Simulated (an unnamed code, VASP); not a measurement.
# HfS2: VASP beside the unnamed code

Aim: how closely do two programs agree when they are given the same cell, functional and k mesh? The structure shown is the start of the unnamed-code relaxation below; VASP solves that cell, so the two are compared at the walk's first step.

Method: plane waves, with VASP 6.6.1 beside it; PBE with D3(BJ), in the unnamed code.

## 1. The starting structure

It takes space group P-3m1 (No. 164, trigonal). Conventional cell: a = 3.498 Å, b = 3.498 Å, c = 5.808 Å, α = 90.00°, β = 90.00°, γ = 120.00°. Nearest to S lie 3 Hf at 2.51 Å. Nearest to Hf lie 6 S at 2.51 Å. Farther neighbours and most contacts between anions are not listed.

## 2. The unnamed code: relaxation, PBE with D3(BJ)

The unnamed code runs on its PAW soft_1 files.

The two programs are compared at the cell with which this relaxation starts, whose forces are those of its first step.

The input, input.yaml:

```yaml
crystal:
  lattice:
    - [3.4975065382, 0.0, 0.0]
    - [-1.7487532691, 3.028929512, 0.0]
    - [0.0, 0.0, 5.8075292088]
  atoms:
    - { symbol: S, position: [0.6666666667, 0.3333333333, 0.7436729289] }
    - { symbol: S, position: [0.3333333333, 0.6666666667, 0.2563270711] }
    - { symbol: Hf, position: [0.0, 0.0, 0.0] }
kpoints:
  mp_grid: { grid: [12, 12, 8] }
hamiltonian:
  xc: pbe
  dispersion: d3bj
  pseudopotentials: { kind: paw, paw: { folder: soft_1 } }
scf:
  occupations: { method: gaussian, width: 0.02 }
output:
  forces: true
  stress: true
  eigenvalues: true
relax:
  adjacent_minimum: "off"
  f_tol: 0.001
  max_steps: 60
  cell: { stress_tol: 0.01, fix: [a, b, gamma] }
```

The run is started by

```sh
> dft run input.yaml --threads 4 --pin off --max-ram 10240MiB --backend cpu --events-out ev --progress --plain --runs-dir out
```

Numbers of over 12 decimals in the logs are rounded to 6 here.

Log:

```text
Engine: dft, aarch64-unknown-linux-gnu
Pseudopotentials: kind: paw
Pseudopotential: S, paw, valence charge 6, recommended cutoff 420 eV (normal), soft_1/S.paw
Pseudopotential: Hf, paw, valence charge 26, recommended cutoff 420 eV (normal), soft_1/Hf.paw
Functional definition: PBE
  parameter kappa = 0.804
  parameter beta = 0.066725
  exchange = pbe_x(kappa = kappa, mu = beta*pi^2/3)
  correlation = pbe_c(beta = beta)
Crystal: 3 atoms, lattice volume = 61.523 Å³
Basis set: ecut = 420 eV, 1189 PW (Γ), exchange–correlation on 48×48×80 points (8 copies of the dense FFT grid, shifted against one another)
Bands: 23, of which v1, the nominal top of the filled ones, is band 19 counted from 1 (18 counted from 0)
Symmetry: 12 space group operations
Space group: P-3m1 (ITA 164), of the structure as read, at distance tolerance 3.9e-5 Å
k-points: 131 of 1152
Non-local potential: S, projectors of the file, l = 0: 2, l = 1: 2, l = 2: 1
Non-local potential: Hf, projectors of the file, l = 0: 3, l = 1: 2, l = 2: 2, l = 3: 3
PAW form: soft (Blöchl's): semilocal exchange-correlation on the pseudo side does not see the compensation charge
PAW one-centre angular grid: S, 110 points (default); XC on 64 Gauss nodes
PAW one-centre angular grid: Hf, 590 points (default); XC on 64 Gauss nodes
Initial density: superposition of atomic densities (chi_scale 0.1, normalization cell, long waves kept (reshape's long-wave potential 0.07 eV rms))
Initial wavefunctions: pseudopotential atomic-orbital guess
Functional: x = pbe(κ = 0.804, μ = 0.219515), c = pbe(β = 0.066725)
SCF iter   1: F=—  HF=-17534.004811 eV  |F-HF|=—  |Δ(HF+E_count)|=         —  Δρ=6.94e-2  dr2=1.01e1  ethr=3.10e-3  ⟨swp⟩=6.2  Hψ=14321  notcnv=0
preconditioner: auto → Resta (q_TF=auto, 2.518 Å⁻¹)  ε∞=5.3  [insulator: Δε(μ)=0.036 eV  Ē_g=12.519 eV  σ=0.020 eV  W_gap=0.54  n_scr=22 (ndim 8)  ℏωp=25.9 eV  f_vac=0.011  D(μ)=0.39/eV (n_scr^D=0)  ε∞_Penn≈5.3]
SCF iter   2: F=—  HF=-17532.180549 eV  |F-HF|=—  |Δ(HF+E_count)|=    1.82e0  Δρ=2.60e-2  dr2=7.28e-1  ethr=3.10e-3  ⟨swp⟩=3.3  Hψ=7436  notcnv=0
SCF iter   3: F=—  HF=-17531.972293 eV  |F-HF|=—  |Δ(HF+E_count)|=   2.08e-1  Δρ=1.35e-2  dr2=1.72e-1  ethr=1.92e-3  ⟨swp⟩=2.0  Hψ=5504  notcnv=0
SCF iter   4: F=—  HF=-17531.937055 eV  |F-HF|=—  |Δ(HF+E_count)|=   3.52e-2  Δρ=6.45e-3  dr2=2.74e-2  ethr=4.53e-4  ⟨swp⟩=2.9  Hψ=6167  notcnv=0
SCF iter   5: F=—  HF=-17531.937007 eV  |F-HF|=—  |Δ(HF+E_count)|=   4.74e-5  Δρ=2.27e-3  dr2=3.12e-3  ethr=7.20e-5  ⟨swp⟩=2.1  Hψ=5511  notcnv=0  defer=1
SCF iter   6: F=—  HF=-17531.938667 eV  |F-HF|=—  |Δ(HF+E_count)|=   1.66e-3  Δρ=4.75e-4  dr2=1.74e-4  ethr=8.22e-6  ⟨swp⟩=2.0  Hψ=5502  notcnv=0
SCF iter   7: F=—  HF=-17531.938948 eV  |F-HF|=—  |Δ(HF+E_count)|=   2.81e-4  Δρ=1.23e-4  dr2=1.64e-5  ethr=4.57e-7  ⟨swp⟩=2.0  Hψ=5550  notcnv=0
SCF iter   8: F=—  HF=-17531.938969 eV  |F-HF|=—  |Δ(HF+E_count)|=   2.04e-5  Δρ=3.22e-5  dr2=6.65e-7  ethr=4.32e-8  ⟨swp⟩=2.0  Hψ=4986  notcnv=0
SCF iter   9: F=-17531.938970 eV  HF=-17531.938970 eV  |F-HF|=1.15e-7  |Δ(HF+E_count)|=   1.34e-6  Δρ=9.64e-6  dr2=7.77e-8  ethr=2.63e-10  ⟨swp⟩=8.5  Hψ=17271  notcnv=0
SCF 1 converged in 9 iterations: F = -17531.938970 eV  dr2 = 7.77e-8
  greatest PAW one-centre occupation: 0.999 electrons in one spin orbital (limit 2), on the Hf atom at site 2 (counted from 0), in its partial waves of l = 0
relax step   1: F+E_penalty+E_count = -17531.93897009 eV  Δ(F+E_penalty+E_count) = +0.000e0 eV  max|allowed force component| = 2.159e-1 eV/Å  Δτ_max = 0.0000 Å  P = +4.868 GPa  Ω = 61.523 Å³  fix = [a, b, gamma]  reactions: a +6.501, b +6.501 GPa  (9 SCF iters, dr2 threshold 1.00e-7 eV, accepted)
[...]
relax step   3: F+E_penalty+E_count = -17531.94225888 eV  Δ(F+E_penalty+E_count) = -3.289e-3 eV  max|allowed force component| = 1.912e-3 eV/Å  Δτ_max = 0.0111 Å  P = +3.740 GPa  Ω = 61.718 Å³  energy of the carried Pulay correction = -4.860e-5 eV  fix = [a, b, gamma]  reactions: a +5.621, b +5.621 GPa  (10 SCF iters, accepted)
[...]
relax step   4: F+E_penalty+E_count = -17531.94226274 eV  Δ(F+E_penalty+E_count) = -3.853e-6 eV  max|allowed force component| = 2.867e-5 eV/Å  Δτ_max = 0.0001 Å  P = +3.754 GPa  Ω = 61.705 Å³  energy of the carried Pulay correction = -4.537e-5 eV  fix = [a, b, gamma]  reactions: a +5.631, b +5.631 GPa  (5 SCF iters, dr2 threshold 1.28e-9 eV, accepted)
[...]
relax step   5: F+E_penalty+E_count = -17531.94230912 eV  Δ(F+E_penalty+E_count) = -4.638e-5 eV  max|allowed force component| = 5.538e-5 eV/Å  Δτ_max = 0.0000 Å  P = +3.754 GPa  Ω = 61.705 Å³  fix = [a, b, gamma]  reactions: a +5.630, b +5.630 GPa  stress off target by 1.82e-3 GPa on what of the cell is left free  SCF on the basis re-selected at this cell (its energy is not comparable with the rows above)  (8 SCF iters)
basis re-selected at this cell: Δ(F+E_penalty+E_count) = -4.638e-5 eV, ΔP = -0.001 GPa vs the last step (what re-selecting the basis moved, of the pressure what is left beyond the Pulay correction that the steps carried, after the strain that the cell walked since its last selection, with what the two solves' SCF thresholds leave and, on support functions, any second-order correction that the steps lacked; it is no m [...]
SCF converged after 8 iterations
Free energy (F): -17531.942309 eV
Harris-Foulkes:  -17531.942309 eV  (|F-HF|=0.00e0)
Internal energy: -17531.942309 eV  (E = F + TS)
E sigma→0 (E₀):  -17531.942309 eV
Fermi energy:    10.085258 eV
--- Per-component energies (eV) ---
  E_band       = -182.694649
  E_kinetic    = 619.946194
  E_local      = -9251.452864  (includes V_loc(G=0)·N_el)
  E_nonlocal   = 130.421622
  E_hartree    = 4410.029974
  E_xc         = -445.278634
  E_vxc        = -421.443263  (∫ρ·V_xc dr)
  E_paw        = -8915.478320  (= ΣΔE_a)
  E_vpaw       = -80.226343  (= ΣTr[D̂ρ^β])
  E_aug_tail   = 0.000071  (compensation charges beyond the density's cutoff)
  E_ewald      = -4079.050313
  E_disp       = -1.080038  (pairwise vdW)
  E_smearing   = -0.000000  (= −TS)
  E_closure    = -0.000000  (closes the sum)
  Σ components = -17531.942309   (vs F -17531.942309, Δ=0.00e0)
--- Forces (eV/Å), atoms counted from 1 ---
  atom   1  S     -0.00000000     0.00000000     0.00005538
  atom   2  S      0.00000000    -0.00000000    -0.00005538
  atom   3  Hf    -0.00000000     0.00000000     0.00000000
  max |Σ_I F_I| component: 1.85e-17 eV/Å
--- Stress (GPa, compression-positive) ---
        5.629576      -0.000000      -0.000000
       -0.000000       5.629576       0.000000
       -0.000000       0.000000       0.001818
  P = ⅓ Tr σ = 3.7537 GPa (37.537 kbar)
--- Band table (eV; the first three rows and the last of 131) ---
  k-point 0: bands = [... 15 lower, 7.0819, 9.6998, 9.8120, 9.8120, 11.7662, 11.7662, 11.9277, 14.9585]
  k-point 1: bands = [... 15 lower, 7.0899, 9.3551, 9.7833, 9.7833, 11.7583, 11.7583, 12.0936, 15.0332]
  k-point 2: bands = [... 15 lower, 7.1099, 8.6134, 9.7151, 9.7151, 11.7391, 11.7391, 12.3441, 15.2216]
  k-point 130: bands = [... 15 lower, 5.8879, 7.1769, 7.6550, 7.6550, 12.8372, 12.8745, 12.8745, 16.3593]
--- Relaxed structure (4 steps of the walk, 3 accepted, 1 SCFs on fresh bases) ---
  F+E_penalty+E_count = -17531.94230912 eV   max|allowed force component| = 5.538e-5 eV/Å   (the final SCF, on the basis selected at the relaxed cell)
  cell:  # Å, volume = 61.7053 Å³
    - [3.497507, 0, 0]
    - [-1.748753, 3.028930, 0]
    - [0, 0, 5.824714]
  atoms:
    - { symbol: S, position: [0.666667, 0.333333, 0.741734] }
    - { symbol: S, position: [0.333333, 0.666667, 0.258266] }
    - { symbol: Hf, position: [0, 0, 0] }
```

Run time: 11 s. Hardware: 4 threads of Arm Neoverse V2, shared host; peak memory 0.47 GiB.

The column dr2 measures how far the density is from self-consistency, as an energy; F and HF (Harris–Foulkes) agree once it is small.

## 3. VASP: single point, PBE with D3(BJ), start cell, pair 1

The same cell, functional, mesh and smearing now go to VASP, with its own data sets.

Lines of VASP's logs that name or quote its potential files are left out.

The input, INCAR:

```
SYSTEM = HfS2
PREC = Accurate
ENCUT = 400
EDIFF = 1E-06
NELM = 120
ISMEAR = 0
SIGMA = 0.02
LREAL = .FALSE.
ALGO = Normal
GGA = PE
IVDW = 12
NBANDS = 17
LASPH = .TRUE.
LORBIT = 11
LWAVE = .FALSE.
LCHARG = .FALSE.
ISIF = 2
GGA_COMPAT = .FALSE.
EFERMI = MIDGAP
KPAR = 2
```

The input, POSCAR:

```
HfS2
1.0
    3.4975070000      0.0000000000      0.0000000000
   -1.7487530000      3.0289300000      0.0000000000
    0.0000000000      0.0000000000      5.8075290000
S Hf
2 1
Direct
    0.6666666667      0.3333333333      0.7436729115
    0.3333333333      0.6666666667      0.2563270885
    0.0000000000      0.0000000000      0.0000000000
```

The input, KPOINTS:

```
Automatic mesh
0
Gamma
12 12 8
0 0 0
```

PAW data sets: S and Hf_pv (PBE family, release 64).

The run is started by

```sh
> mpirun -np 2 vasp_std
```

Log:

```text
[banner, memory and clock lines left out]
running    2 mpi-ranks, on    1 nodes
 distrk:  each k-point on    1 cores,    2 groups
 distr:  one band on    1 cores,    1 groups

 POSCAR found type information on POSCAR S Hf
 POSCAR found :  2 types and       3 ions
 LDA part: xc-table for (Slater+PW92), standard interpolation
 POSCAR, INCAR and KPOINTS ok, starting setup
 FFT: planning ... GRIDC
 FFT: planning ... GRID_SOFT
 FFT: planning ... GRID
 WAVECAR not read
 entering main loop
       N       E                     dE             d eps       ncg     rms          rms(c)
DAV:   1     0.785530038106E+02    0.78553E+02   -0.95998E+03  4494   0.944E+02
DAV:   2    -0.201265444934E+02   -0.98680E+02   -0.96202E+02  5869   0.221E+02
DAV:   3    -0.242809881839E+02   -0.41544E+01   -0.41431E+01  6015   0.410E+01
DAV:   4    -0.243259867798E+02   -0.44999E-01   -0.44977E-01  6187   0.500E+00
DAV:   5    -0.243268782517E+02   -0.89147E-03   -0.89131E-03  6155   0.640E-01    0.549E+01
DAV:   6    -0.228462045550E+02    0.14807E+01   -0.41386E+00  5225   0.100E+01    0.396E+01
DAV:   7    -0.228095514138E+02    0.36653E-01   -0.17366E+00  5950   0.771E+00    0.334E+00
DAV:   8    -0.227478158675E+02    0.61736E-01   -0.25606E-01  5264   0.308E+00    0.206E+00
DAV:   9    -0.227434567416E+02    0.43591E-02   -0.37551E-02  5916   0.110E+00    0.559E-01
DAV:  10    -0.227436418658E+02   -0.18512E-03   -0.28100E-03  5622   0.304E-01    0.331E-01
DAV:  11    -0.227437314382E+02   -0.89572E-04   -0.44168E-04  5781   0.129E-01    0.332E-01
DAV:  12    -0.227436907219E+02    0.40716E-04   -0.13232E-04  5164   0.647E-02    0.547E-02
DAV:  13    -0.227436919230E+02   -0.12011E-05   -0.11009E-05  6266   0.200E-02    0.605E-03
DAV:  14    -0.227436921712E+02   -0.24825E-06   -0.81479E-07  3733   0.587E-03
   1 F= -.23826645E+02 E0= -.23826645E+02  d E =-.128200-109
```

From OUTCAR (step 3):

```text
ion  position               nearest neighbor table
   1  0.667  0.333  0.744-   3 2.51   3 2.51   3 2.51
   2  0.333  0.667  0.256-   3 2.51   3 2.51   3 2.51
   3  0.000  0.000  0.000-   1 2.51   2 2.51   2 2.51   1 2.51   1 2.51   2 2.51

  LATTYP: Found a hexagonal cell.
 ALAT       =     3.4975070000
 C/A-ratio  =     1.6604767339

 Subroutine GETGRP returns: Found 12 space group operations
 (whereof 12 operations were pure point group operations)

The static configuration has the point symmetry D_3d.

 Found    131 irreducible k-points:

   k-points           NKPTS =    131   k-points in BZ     NKDIM =    131   number of bands    NBANDS=     17

   dimension x,y,z NGX =    24 NGY =   24 NGZ =   40
   dimension x,y,z NGXF=    48 NGYF=   48 NGZF=   80

   ENCUT  =  400.0 eV  29.40 Ry    5.42 a.u.   5.70  5.70  9.47*2*pi/ulx,y,z

   NELECT =      22.0000    total number of electrons

 k-points in reciprocal lattice and weights: Automatic mesh
   0.00000000  0.00000000  0.00000000       0.001
   0.08333333  0.00000000  0.00000000       0.005
   0.16666667  0.00000000  0.00000000       0.005
   0.25000000  0.00000000  0.00000000       0.005
   0.33333333  0.00000000  0.00000000       0.005
   0.41666667  0.00000000  0.00000000       0.005
   0.50000000  0.00000000  0.00000000       0.003
   0.08333333  0.08333333  0.00000000       0.005
   0.16666667  0.08333333  0.00000000       0.010
[...]
0.33333333  0.25000000  0.50000000       0.010
   0.33333333  0.33333333  0.50000000       0.002

 average (electrostatic) potential at core
       1 -86.5105       2 -86.5105       3 -38.1562

 E-fermi :   4.4987

 k-point     1 :       0.0000    0.0000    0.0000
  band No.  band energies     occupation
    ...
      7       1.4389      2.00000
      8       1.4389      2.00000
      9       4.0872      2.00000
     10       4.1868      2.00000
     11       4.1868      2.00000
     12       6.1780      0.00000
     13       6.1780      0.00000
     14       6.4093      0.00000
     15       9.4616      0.00000
     16       9.4616      0.00000
    ...

 k-point     2 :       0.0833    0.0000    0.0000
  band No.  band energies     occupation
    ...
      7       1.2960      2.00000
      8       1.4830      2.00000
      9       3.5894      2.00000
     10       3.9468      2.00000
     11       4.0978      2.00000
     12       6.1508      0.00000
     13       6.4508      0.00000
     14       6.5773      0.00000
     15       9.2203      0.00000
     16       9.4712      0.00000
    ...

 k-point     3 :       0.1667    0.0000    0.0000
  band No.  band energies     occupation
    ...
      7       1.0077      2.00000
      8       1.5890      2.00000
      9       2.4150      2.00000
     10       3.4990      2.00000
     11       3.9410      2.00000
     12       5.8894      0.00000
     13       6.9786      0.00000
     14       6.9883      0.00000
     15       9.3276      0.00000
     16       9.5897      0.00000
    ...

 Edisp (eV)   -1.08295

  Total       2.27099     2.27099     0.40238     0.00000     0.00000     0.00000
  in kB      59.14080    59.14081    10.47869     0.00001     0.00000     0.00000
  external pressure =       42.92 kB  Pullay stress =        0.00 kB

  energy-cutoff  :      400.00
  volume of cell :       61.52
      direct lattice vectors                 reciprocal lattice vectors
     3.497507000  0.000000000  0.000000000     0.285917941  0.165074748  0.000000000
    -1.748753000  3.028930000  0.000000000     0.000000000  0.330149591  0.000000000
     0.000000000  0.000000000  5.807529000     0.000000000  0.000000000  0.172190272

 POSITION                                       TOTAL-FORCE (eV/Angst)
 -----------------------------------------------------------------------------------
      1.74875      1.00964      4.31890         0.000000     -0.000000     -0.149834
      0.00000      2.01929      1.48863         0.000000      0.000000      0.149834
      0.00000      0.00000      0.00000        -0.000000      0.000000      0.000000
 -----------------------------------------------------------------------------------
    total drift:                                0.000000     -0.000000     -0.000000

  FREE ENERGIE OF THE ION-ELECTRON SYSTEM (eV)
  ---------------------------------------------------
  free  energy   TOTEN  =       -23.8266454274 eV

  energy  without entropy=      -23.8266454274  energy(sigma->0) =      -23.82664543

 total charge
# of ion       s       p       d       tot
------------------------------------------
    1        1.347   2.437   0.000   3.784
    2        1.347   2.437   0.000   3.784
    3        0.321   6.579   1.527   8.427
--------------------------------------------------
tot          3.015  11.453   1.527  15.995

[... 3 further parts left out ...]
```

The gap is read on the k-mesh alone, so it is an upper bound where the band edges lie off the mesh.

## 4. Differences

Known differences besides the potentials themselves: the data sets hold 38 valence electrons in the unnamed code (on its PAW soft_1 files) and 22 in VASP; the cutoff is 420 eV in the unnamed code and 400 eV in VASP. Total energies have different zeros and are not compared.

Forces (eV/Å; atoms numbered as in POSCAR):

```tsv
atom	unnamed code x, y, z	VASP x, y, z
S1	0.000, 0.000, -0.216	0.000, 0.000, -0.150
S2	0.000, 0.000, 0.216	0.000, 0.000, 0.150
Hf3	0.000, 0.000, 0.000	0.000, 0.000, 0.000
```

The forces differ by 31 meV/Å r.m.s., which is 44.1 % of the r.m.s. force of 0.071 eV/Å (both taken over all components).

## 5. Other set-ups

Further runs change the set-up of one program: the unnamed code's method, potentials or start, or VASP's data sets, cutoff or form of LDA. The table gives that difference for each run.

```tsv
run	r.m.s. force difference (meV/Å)
as above	31
VASP with the data sets S and Hf_sv and a cutoff of 520 eV	24
```

## 6. The unnamed code: relaxation, PBE with D3(BJ)

The two programs are compared at the cell with which this relaxation starts, whose forces are those of its first step. The cell compared in this pair holds 62.59 Å³, against 61.52 Å³ for the pair before.

The structure compared here is the start of the unnamed-code relaxation; VASP solves that cell, so the two are compared at the walk's first step.

input.yaml, the sections that differ from step 2:

```yaml
crystal:
  lattice:
    - [3.5335633066, 0.0, 0.0]
    - [-1.7667816533, 3.0601555894, 0.0]
    - [0.0, 0.0, 5.7886234231]
  atoms:
    - { symbol: S, position: [0.6666666667, 0.3333333333, 0.7455848242] }
    - { symbol: S, position: [0.3333333333, 0.6666666667, 0.2544151758] }
    - { symbol: Hf, position: [0.0, 0.0, 0.0] }
# kpoints, hamiltonian, scf, output, relax: as in step 2
```

The run is started by

```sh
> dft run input.yaml --threads 4 --pin off --max-ram 10240MiB --backend cpu --events-out ev --progress --plain --runs-dir out
```

Log:

```text
[...]
Crystal: 3 atoms, lattice volume = 62.594 Å³
Basis set: ecut = 420 eV, 1237 PW (Γ), exchange–correlation on 48×48×80 points (8 copies of the dense FFT grid, shifted against one another)
Bands: 23, of which v1, the nominal top of the filled ones, is band 19 counted from 1 (18 counted from 0)
Symmetry: 12 space group operations
[...]
k-points: 131 of 1152
[...]
--- Relaxed structure (4 steps of the walk, 3 accepted, 1 SCFs on fresh bases) ---
[...]
cell:  # Å, volume = 62.7983 Å³
    - [3.533563, 0, 8.541837035186871e-19]
    - [-1.766782, 3.060156, -4.27091851759344e-19]
    - [1.3993092424805348e-18, 0, 5.807529]
  atoms:
    - { symbol: S, position: [0.666667, 0.333333, 0.743673] }
    - { symbol: S, position: [0.333333, 0.666667, 0.256327] }
    - { symbol: Hf, position: [0, 0, 0] }
[key lines of the parts left out:]
SCF converged after 7 iterations
Free energy (F): -17531.979013 eV
Fermi energy:    9.844833 eV
P = ⅓ Tr σ = 2.4068 GPa (24.068 kbar)
```

The job ended after 11 s (4 threads of Arm Neoverse V2, shared host; peak memory 0.48 GiB).

[end of part 1 of 2]

[Lines on the potential files, build, host, timing and source positions are cut from VASP's logs without a mark.]

[Logs are printed without paths, hosts, clocks, repeated set-up lines and the standing remarks that a program may print on its own settings, such as how far it seeks lower states.]

[Hosts, paths, dates, database ids (printed as entryN), source tags and the programs' standing remarks are cut or masked in the printed files.]

[VASP runs that did not converge can be left out without a line of their own.]
